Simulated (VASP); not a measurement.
# Co2Pd (P-3m1) in VASP: a series of runs

Co2Pd is run at these levels: LDA, PBEsol; tasks: single point.

Program: VASP 6.6.1. These are calculated values, not measurements. Logs are shortened: lines on timing, memory, paths and dates and some standing lists are left out, and cuts for length are marked.

## 1. The cell of the first run

It takes space group P-3m1 (No. 164, trigonal). Conventional cell: a = 2.673 Å, b = 2.673 Å, c = 6.403 Å, α = 90.00°, β = 90.00°, γ = 120.00°. Within 3.5 Å of Pd (site symmetry -3m) lie 6 Pd at 2.67 Å and 6 Co at 2.72 Å. Within 3.3 Å of Co (site symmetry 3m) lie 9 Co at 2.47 to 2.67 Å and 3 Pd at 2.72 Å.

## 2. Single point, LDA, collinear spin, ferromagnetic start

Input file INCAR:

```
SYSTEM = Co2Pd
PREC = Accurate
ENCUT = 690
EDIFF = 1E-6
ISMEAR = -1
SIGMA = 0.05
LREAL = .FALSE.
LASPH = .TRUE.
NELM = 200
ALGO = Normal
ISIF = 2
LWAVE = .FALSE.
LCHARG = .FALSE.
ISPIN = 2
MAGMOM = 0 2 2
LORBIT = 11
LMAXMIX = 4
NBANDS = 37
GGA_COMPAT = .FALSE.
```

Input file KPOINTS:

```
Automatic mesh
0
G
  12 12 4
  0 0 0
```

Input file POSCAR:

```
Co2Pd
1.0
    2.6726441183      0.0000000000      0.0000000000
   -1.3363220592      2.3145777018      0.0000000000
    0.0000000000      0.0000000000      6.4025027996
Pd Co
1 2
Direct
    0.0000000000      0.0000000000      0.0000000000
    0.6666666667      0.3333333333      0.3497780000
    0.3333333333      0.6666666667      0.6502220000
```

Potentials or basis: VASP PAW LDA potentials, release 64 (Pd_sv_GW, Co_sv).

The run is started by

```
cat potpaw_LDA.64/Pd_sv_GW/POTCAR potpaw_LDA.64/Co_sv/POTCAR > POTCAR
mpirun -np 1 vasp_std > vasp.out
```

OUTCAR:

```text
SYSTEM = Co2Pd
   PREC = Accurate
   ENCUT = 690
   EDIFF = 1E-6
   ISMEAR = -1
   LREAL = .FALSE.
   LASPH = .TRUE.
   NELM = 200
   ISIF = 2
   ISPIN = 2
   LORBIT = 11

 ion  position               nearest neighbor table
   1  0.000  0.000  0.000-
   2  0.667  0.333  0.350-   3 2.47   3 2.47   3 2.47
   3  0.333  0.667  0.650-   2 2.47   2 2.47   2 2.47

  LATTYP: Found a hexagonal cell.
 ALAT       =     2.6726441183
 C/A-ratio  =     2.3955687762

  Lattice vectors:

 A1 = (   2.6726441183,   0.0000000000,   0.0000000000)
 A2 = (  -1.3363220592,   2.3145777018,   0.0000000000)
 A3 = (   0.0000000000,   0.0000000000,   6.4025027996)

Analysis of symmetry for initial positions (statically):
=====================================================================
 Subroutine PRICEL returns:
 Original cell was already a primitive cell.

 Routine SETGRP: Setting up the symmetry group for a
 hexagonal supercell.

 Subroutine GETGRP returns: Found 12 space group operations
 (whereof 12 operations were pure point group operations)
 out of a pool of 24 trial point group operations.

The static configuration has the point symmetry D_3d.

Analysis of symmetry for dynamics (positions and initial velocities):
=====================================================================
 Subroutine PRICEL returns:
 Original cell was already a primitive cell.

 Routine SETGRP: Setting up the symmetry group for a
 hexagonal supercell.

 Subroutine GETGRP returns: Found 12 space group operations
 (whereof 12 operations were pure point group operations)
 out of a pool of 24 trial point group operations.

The dynamic configuration has the point symmetry D_3d.

Analysis of structural, dynamic, and magnetic symmetry:
=====================================================================
 Subroutine PRICEL returns:
 Original cell was already a primitive cell.

 Routine SETGRP: Setting up the symmetry group for a
 hexagonal supercell.

 Subroutine GETGRP returns: Found 12 space group operations
 (whereof 12 operations were pure point group operations)
 out of a pool of 24 trial point group operations.

The overall configuration has the point symmetry D_3d.

 Subroutine INISYM returns: Found 12 space group operations
 (whereof 12 operations are pure point group operations),
 and found     1 'primitive' translations

----------------------------------------------------------------------------------------

                                     Primitive cell

  volume of cell :      39.6062

  direct lattice vectors                    reciprocal lattice vectors
     2.672644118  0.000000000  0.000000000     0.374161301  0.216022128  0.000000000
    -1.336322059  2.314577702  0.000000000     0.000000000  0.432044256  0.000000000
     0.000000000  0.000000000  6.402502800     0.000000000  0.000000000  0.156188920

  length of vectors
     2.672644118  2.672644118  6.402502800     0.432044256  0.432044256  0.156188920

  position of ions in fractional coordinates (direct lattice)
     0.000000000  0.000000000  0.000000000
     0.666666667  0.333333333  0.349778000
     0.333333333  0.666666667  0.650222000

  ion indices of the primitive-cell ions
   primitive index   ion index
                 1           1
                 2           2
                 3           3

----------------------------------------------------------------------------------------

 KPOINTS: Automatic mesh

Automatic generation of k-mesh.
 Grid dimensions read from file:
 generate k-points for:   12   12    4

 Generating k-lattice:

  Cartesian coordinates                     Fractional coordinates (reciprocal lattice)
     0.031180108  0.018001844  0.000000000     0.083333333  0.000000000  0.000000000
     0.000000000  0.036003688  0.000000000     0.000000000  0.083333333  0.000000000
     0.000000000  0.000000000  0.039047230     0.000000000  0.000000000  0.250000000

  Length of vectors
     0.036003688  0.036003688  0.039047230

  Shift w.r.t. Gamma in fractional coordinates (k-lattice)
     0.000000000  0.000000000  0.000000000

 Subroutine IBZKPT returns following result:
 ===========================================

 Found     69 irreducible k-points:

 Following reciprocal coordinates:
            Coordinates               Weight
  0.000000  0.000000  0.000000      1.000000
  0.083333  0.000000  0.000000      6.000000
  0.166667 -0.000000  0.000000      6.000000
  0.250000 -0.000000  0.000000      6.000000
  0.333333 -0.000000  0.000000      6.000000
  0.416667  0.000000  0.000000      6.000000
[... 16 lines left out ...]
  0.166667 -0.000000  0.250000      6.000000
  0.000000  0.166667  0.250000      6.000000
 [... further k-points ...]
   k-points           NKPTS =     69   k-points in BZ     NKDIM =     69   number of bands    NBANDS=     37
   number of dos      NEDOS =    301   number of ions     NIONS =      3
   total plane-waves  NPLWV =  32256
   dimension x,y,z NGX =    24 NGY =   24 NGZ =   56
   dimension x,y,z NGXF=    48 NGYF=   48 NGZF=  112
   ions per type =               1   2
   NGX,Y,Z   is equivalent  to a cutoff of  14.93, 14.93, 14.54 a.u.
   NGXF,Y,Z  is equivalent  to a cutoff of  29.86, 29.86, 29.08 a.u.
 SYSTEM =  Co2Pd
   PREC   = accura    normal or accurate (medium, high low for compatibility)
   ISTART =      0    job   : 0-new  1-cont  2-samecut
   ICHARG =      2    charge: 1-file 2-atom 10-const
   ISPIN  =      2    spin polarized calculation?
   LNONCOLLINEAR =      F non collinear calculations
   LSORBIT =      F    spin-orbit coupling
   LASPH  =      T    aspherical Exc in radial PAW
   ENCUT  =  690.0 eV  50.71 Ry    7.12 a.u.   5.72  5.72 13.71*2*pi/ulx,y,z
   NELM   =    200;   NELMIN=  2; NELMDL= -5     # of ELM steps
   EDIFF  = 0.1E-05   stopping-criterion for ELM
   LREAL  =      F    real-space projection
   EDIFFG = 0.1E-04   stopping-criterion for IOM
   NSW    =      0    number of steps for IOM
   IBRION =     -1    ionic relax: 0-MD 1-quasi-New 2-CG
   NFREE  =      0    steps in history (QN), initial steepest desc. (CG)
   ISIF   =      2    stress and relaxation
   ISYM   =      2    0-nonsym 1-usesym 2-fastsym
   POTIM  = 0.5000    time-step for ionic-motion
   TEBEG  =    0.0;   TEEND  =   0.0 temperature during run
   PSTRESS=    0.0 pullay stress
   NELECT =      52.0000    total number of electrons
   NUPDOWN=      -1.0000    fix difference up-down
   EMIN   =  10.00;   EMAX   =-10.00  energy-range for DOS
   EFERMI =   0.00;   METHOD = LEGACY
   ISMEAR =    -1;   SIGMA  =   0.05  broadening in eV -4-tet -1-fermi 0-gaus
   EFERMI_NEDOS =   21; number of points for ismear=-14 and -15
   IALGO  =     38    algorithm
   IMIX   =      4    mixing-type and parameters
     AMIX     =   0.40;   BMIX     =  1.00
     AMIX_MAG =   1.60;   BMIX_MAG =  1.00
  volume/ion in A,a.u.               =      13.20        89.09
  Fermi-wavevector in a.u.,A,eV,Ry     =   1.792621  3.387562 43.722168  3.213489
  Thomas-Fermi vector in A             =   2.854947
   LORBIT       =     11    0 simple, 1 ext, 2 COOP (PROOUT), +10 PAW based schemes
   GGA     = CA    functional components
   LHFCALC =     F    Hartree Fock is set to
   AEXX    =    0.0000 exact exchange contribution
   IVDW    =     0    specifies the selected vdW correction
   LEPSILON=     F    determine dielectric tensor
   LRPA    =     F    only Hartree local field effects (RPA)
 spin polarized calculation
  energy-cutoff  :      690.00
  volume of cell :       39.61
 maximum number of plane-waves:      1648
 NGX is ok and might be reduce to    24
   NGX = 11   NGY = 11   NGZ = 27

 number of electron      51.9999987 magnetization       3.7362931

 Free energy of the ion-electron system (eV)
  ---------------------------------------------------
  ext. energy  EPLUGINS =         0.00000000
  ---------------------------------------------------
  free energy    TOTEN  =       -20.71960698 eV

  energy without entropy =      -20.69645899  energy(sigma->0) =      -20.70803299

 E-fermi :   9.2035     XC(G=0): -13.6172

 val. band max:        9.1996709002   @ k =   0.5000  -0.0000   0.2500
 cond. band min:       9.2038546287   @ k =   0.5000  -0.0000   0.0000
 fundamental gap:      0.0041837285
 Fermi energy:         9.2034978003

 spin component 1

 k-point     1 :       0.0000    0.0000    0.0000
  band No.  band energies     occupation
      1     -85.7091      1.00000
      2     -85.6777      1.00000
      3     -74.8736      1.00000
      4     -49.5861      1.00000
      5     -49.4615      1.00000
      6     -49.4615      1.00000
[... 29 lines left out ...]
     36      30.7786      0.00000
     37      30.7957      0.00000
[... 918 lines left out ...]
     36      27.9241      0.00000
     37      28.4244      0.00000

 [... further k-points ...]

 spin component 2

 k-point     1 :       0.0000    0.0000    0.0000
  band No.  band energies     occupation
      1     -83.6864      1.00000
      2     -83.6527      1.00000
      3     -74.6973      1.00000
      4     -47.6488      1.00000
      5     -47.4943      1.00000
      6     -47.4943      1.00000
[... 29 lines left out ...]
     36      31.1645      0.00000
     37      31.1852      0.00000
[... 918 lines left out ...]
     36      28.1409      0.00000
     37      28.7029      0.00000

 [... further k-points ...]

------------------------ aborting loop because EDIFF is reached ----------------------------------------

  FORCE on cell =-STRESS in cart. coord.  units (eV):
  Direction    XX          YY          ZZ          XY          YZ          ZX
  --------------------------------------------------------------------------------------
  -------------------------------------------------------------------------------------
  Total       -5.7253660     -5.7253660     -5.6055399      0.0000000      0.0000000     -0.0000000
  in kB     -231.6067213   -231.6067213   -226.7594274      0.0000000      0.0000000     -0.0000000
  external PRESSURE =    -229.9909567 kB  Pullay stress =       0.0000000 kB

 VOLUME and BASIS-vectors are now :
 -----------------------------------------------------------------------------
  energy-cutoff  :      690.00
  volume of cell :       39.61
      direct lattice vectors                 reciprocal lattice vectors
     2.672644118  0.000000000  0.000000000     0.374161301  0.216022128  0.000000000
    -1.336322059  2.314577702  0.000000000     0.000000000  0.432044256  0.000000000
     0.000000000  0.000000000  6.402502800     0.000000000  0.000000000  0.156188920

 POSITION                                       TOTAL-FORCE (eV/Angst)
 -----------------------------------------------------------------------------------
      0.00000      0.00000      0.00000        -0.000000      0.000000      0.000000
      1.33632      0.77153      2.23945         0.000000      0.000000      0.210490
     -0.00000      1.54305      4.16305        -0.000000     -0.000000     -0.210490
 -----------------------------------------------------------------------------------
    total drift:                                0.000000     -0.000000      0.000000

  FREE ENERGIE OF THE ION-ELECTRON SYSTEM (eV)
  ---------------------------------------------------
  free  energy   TOTEN  =       -20.7196069805 eV

  energy  without entropy=      -20.6964589942  energy(sigma->0) =      -20.70803299

 total charge

# of ion       s       p       d       f       tot
--------------------------------------------------
    1        2.178   6.111   7.367   0.013  15.669
    2        2.220   6.081   6.684   0.000  14.985
    3        2.220   6.081   6.684   0.000  14.985
--------------------------------------------------
tot          6.619  18.273  20.734   0.013  45.639

 magnetization (x)

# of ion       s       p       d       f       tot
--------------------------------------------------
    1       -0.003  -0.009   0.234  -0.000   0.222
    2       -0.002  -0.005   1.792   0.000   1.785
    3       -0.002  -0.005   1.792   0.000   1.785
--------------------------------------------------
tot         -0.008  -0.019   3.818  -0.000   3.791
```

Run time: 4.2 min. Hardware: 1 thread of Intel Xeon Platinum 8259CL at 2.50GHz (Skylake/Cascade Lake), shared host; peak memory 0.35 GiB.

What came out:

| Property | Result |
| --- | --- |
| Free energy | -20.7196 eV |
| Pressure | -23.0 GPa |
| Largest force | 0.210 eV/Å |
| Net moment | 3.74 μB per cell |
| Site moments | Pd +0.22; Co +1.78 μB |
| Valence electrons inside the program's atomic spheres | Pd 15.67; Co 14.98 |

Forces on the atoms (eV/Å):
```
Pd   0.000  0.000  0.000
Co   0.000  0.000  0.210
Co   0.000  0.000 -0.210
```

Stress tensor (GPa, compression positive):
```
-23.16   0.00   0.00
  0.00 -23.16   0.00
  0.00   0.00 -22.68
```

Caveat: the cell stands under tension.

## 3. Single point, PBEsol, collinear spin, ferromagnetic start

This run uses another cell than the first one, of 12.69 Å³/atom.

Input file INCAR:

```
SYSTEM = Co2Pd
  PREC = Accurate
  ENCUT = 690
  EDIFF = 1E-6
  ISMEAR = -1
  SIGMA = 0.05
  LREAL = .FALSE.
  LASPH = .TRUE.
  NELM = 200
  ALGO = Normal
  ISIF = 2
  LWAVE = .FALSE.
  LCHARG = .FALSE.
  ISPIN = 2
  MAGMOM = 0 1.5 1.5
  LORBIT = 11
  NUPDOWN = 3.0
  LMAXMIX = 4
  GGA = PS
  NBANDS = 37
  GGA_COMPAT = .FALSE.
```

Input file KPOINTS:

```
Automatic mesh
0
G
  10 10 4
  0 0 0
```

Input file POSCAR:

```
Co2Pd
1.0
    2.6379305253      0.0000000000      0.0000000000
   -1.3189652627      2.2845148484      0.0000000000
    0.0000000000      0.0000000000      6.3193440000
Pd Co
1 2
Direct
    0.0000000000      0.0000000000      0.0000000000
    0.6666666667      0.3333333333      0.3497780000
    0.3333333333      0.6666666667      0.6502220000
```

Potentials or basis: VASP PAW PBE potentials, release 64 (Pd_sv_GW, Co_sv).

The run is started by

```
cat potpaw_PBE.64/Pd_sv_GW/POTCAR potpaw_PBE.64/Co_sv/POTCAR > POTCAR
mpirun -np 1 vasp_std > vasp.out
```

Wall time 2.9 min (1 thread of Intel Xeon Platinum 8375C at 2.90GHz (Ice Lake), shared host); peak memory 0.32 GiB.

It converged, with:

```yaml
Free_energy: -19.6877 eV
Pressure: -12.7 GPa
Largest_force: 0.213 eV/Å
Net_moment: 3.00 μB per cell
Site_moments: Pd -0.08; Co +1.61 μB
Valence_electrons_inside_the_program's_atomic_spheres: Pd 15.70; Co 15.00
```

Forces in eV/Å, atoms in the order of the input:
```
Pd   0.000  0.000  0.000
Co   0.000  0.000  0.213
Co   0.000  0.000 -0.213
```

Stress tensor (GPa, compression positive):
```
-13.23   0.00   0.00
  0.00 -13.23   0.00
  0.00   0.00 -11.52
```

Caveat: the cell stands under tension; the PAW data sets were made with another functional, which shifts forces and pressure a little; the total moment is fixed, so each spin has its own Fermi level and the state may be an excited one.

## 4. Single point, PBEsol, non-collinear spin, typed start

This run uses another cell than the first one, of 12.69 Å³/atom.

Input file INCAR:

```
SYSTEM = Co2Pd
  PREC = Accurate
  ENCUT = 520
  EDIFF = 1E-7
  ISMEAR = -1
  SIGMA = 0.05
  LREAL = .FALSE.
  LASPH = .TRUE.
  NELM = 150
  ALGO = Fast
  ISIF = 2
  LWAVE = .FALSE.
  LCHARG = .FALSE.
  LNONCOLLINEAR = .TRUE.
  MAGMOM = 0 0 0 0.129 -0.65 -0.431 1.568 0.333 -0.983
  LORBIT = 11
  LMAXMIX = 4
  GGA = PS
  NBANDS = 41
```

Input file KPOINTS:

```
regular mesh
0
G
  8 8 3
  0 0 0
```

POSCAR is that of step 3.

Potentials or basis: VASP PAW PBE potentials, release 64 (Pd, Co).

The run is started by

```
cat potpaw_PBE.64/Pd/POTCAR potpaw_PBE.64/Co/POTCAR > POTCAR
mpirun -np 1 vasp_ncl > vasp.out
```

Wall time 38 min (1 thread of Intel Xeon Platinum 8488C (Sapphire Rapids), shared host); peak memory 0.56 GiB.

Results (log left out):

```yaml
Free_energy: -21.1038 eV
Pressure: -10.7 GPa
Largest_force: 0.049 eV/Å
Band_gap_on_the_k_mesh: zero (bands 28 and 29 overlap by 1.80 eV)
Net_moment: 3.79 μB per cell
Valence_electrons_inside_the_program's_atomic_spheres: Pd 9.61; Co 8.08
```

Forces on the atoms (eV/Å):
```
Pd   0.000  0.000 -0.002
Co   0.000  0.000  0.049
Co   0.000  0.000 -0.047
```

Levels at points of the mesh, in eV from the Fermi level:
| k point | band 26 | band 27 | band 28 | band 29 | band 30 | band 31 |
| --- | --- | --- | --- | --- | --- | --- |
| (0.00, 0.00, 0.00) | -1.03 | -1.03 | -0.85 | -0.85 | -0.49 | -0.38 |
| (0.50, 0.00, 0.00) | 0.24 | 0.94 | 0.96 | 1.02 | 1.15 | 1.65 |
| (0.00, 0.50, 0.00) | 0.24 | 0.94 | 0.96 | 1.02 | 1.15 | 1.65 |
| (0.50, 0.50, 0.00) | 0.24 | 0.94 | 0.96 | 1.02 | 1.15 | 1.64 |

Moments on the atoms (μB; x, y, z):
```
Pd   0.16 -0.06 -0.15
Co   1.27 -0.48 -1.19
Co   1.27 -0.48 -1.18
```

Caveat: the cell stands under tension; the PAW data sets were made with another functional, which shifts forces and pressure a little.

## 5. Single point, PBEsol

This run uses another cell than the first one, of 12.69 Å³/atom.

Input file INCAR:

```
  PREC = Accurate
  ENCUT = 690
  EDIFF = 1E-6
  ISMEAR = -1
  SIGMA = 0.05
  LREAL = F
  LASPH = T
  NELM = 120
  ALGO = Normal
  ISIF = 2
  LWAVE = F
  LCHARG = T
  GGA = PS
  LELF = T
  LVHAR = T
  NBANDS = 33
  GGA_COMPAT = F
```

Input file KPOINTS:

```
regular mesh
0
Gamma
  12 12 4
```

POSCAR is that of step 4.

Potentials or basis: VASP PAW PBE potentials, release 64 (Pd_sv_GW, Co_sv).

The run is started by

```
cat potpaw_PBE.64/Pd_sv_GW/POTCAR potpaw_PBE.64/Co_sv/POTCAR > POTCAR
mpirun -np 1 vasp_std > vasp.out
```

It took 3.2 min on 1 thread of Intel Xeon Platinum 8259CL at 2.50GHz (Skylake/Cascade Lake), shared host; peak memory 0.29 GiB.

The run converged. Its results:

| Item | Value |
| --- | --- |
| Free energy | -19.1320 eV |
| Pressure | -18.0 GPa |
| Largest force | 0.296 eV/Å |
| Band gap on the k mesh | zero (bands 26 and 27 overlap by 0.87 eV) |

Forces on the atoms (eV/Å):
```
Pd   0.000  0.000  0.000
Co   0.000  0.000  0.296
Co   0.000  0.000 -0.296
```

Levels at points of the mesh, in eV from the Fermi level:
| k point | band 22 | band 23 | band 24 | band 25 | band 26 | band 27 | band 28 | band 29 | band 30 | band 31 |
| --- | --- | --- | --- | --- | --- | --- | --- | --- | --- | --- |
| (0.00, 0.00, 0.00) | -1.51 | -1.51 | -1.12 | -0.83 | -0.83 | -0.47 | -0.47 | -0.02 | -0.02 | 10.97 |
| (0.50, 0.00, 0.00) | -1.33 | 0.03 | 0.16 | 0.18 | 0.33 | 0.41 | 2.26 | 2.29 | 2.73 | 6.89 |
| (0.00, 0.00, 0.50) | -1.52 | -1.50 | -1.15 | -1.15 | -0.54 | -0.54 | 0.22 | 0.22 | 0.44 | 6.71 |
| (0.50, 0.00, 0.50) | -0.91 | -0.14 | 0.04 | 0.11 | 0.14 | 0.18 | 0.30 | 2.85 | 3.18 | 6.45 |

Caveat: the cell stands under tension; the PAW data sets were made with another functional, which shifts forces and pressure a little; the run has no spin polarisation.

## 6. Overview

```tsv
level	potentials or basis	spin	fixed moment (μB)	cell	k mesh	cutoff (eV)	gap on the mesh (eV)	pressure (GPa)	moment (μB)	largest force (eV/Å)
LDA	VASP PAW LDA potentials, release 64 (Pd_sv_GW, Co_sv)	collinear, ferromagnetic start	-	a = 2.673, b = 2.673, c = 6.403 Å, angles 90.0, 90.0, 120.0°, 3 atoms	12 × 12 × 4	690	none	-23.0	3.74	0.21
PBEsol	VASP PAW PBE potentials, release 64 (Pd_sv_GW, Co_sv)	collinear, ferromagnetic start	3.0	a = 2.638, b = 2.638, c = 6.319 Å, angles 90.0, 90.0, 120.0°, 3 atoms	10 × 10 × 4	690	-	-12.7	3.00	0.21
PBEsol	VASP PAW PBE potentials, release 64 (Pd, Co)	non-collinear, typed start	-	a = 2.638, b = 2.638, c = 6.319 Å, angles 90.0, 90.0, 120.0°, 3 atoms	8 × 8 × 3	520	none	-10.7	3.79	0.05
PBEsol	VASP PAW PBE potentials, release 64 (Pd_sv_GW, Co_sv)	off	-	a = 2.638, b = 2.638, c = 6.319 Å, angles 90.0, 90.0, 120.0°, 3 atoms	12 × 12 × 4	690	none	-18.0	-	0.30
```

Alike in all rows: task single point; smearing fermi-dirac 0.05 eV.

Caveats: the cell stands under tension; the PAW data sets were made with another functional, which shifts forces and pressure a little (at least some runs); the total moment is fixed, so each spin has its own Fermi level and the state may be an excited one (at least some runs).

Total energies depend on the potentials used, so only differences within one code and one set of settings carry meaning.
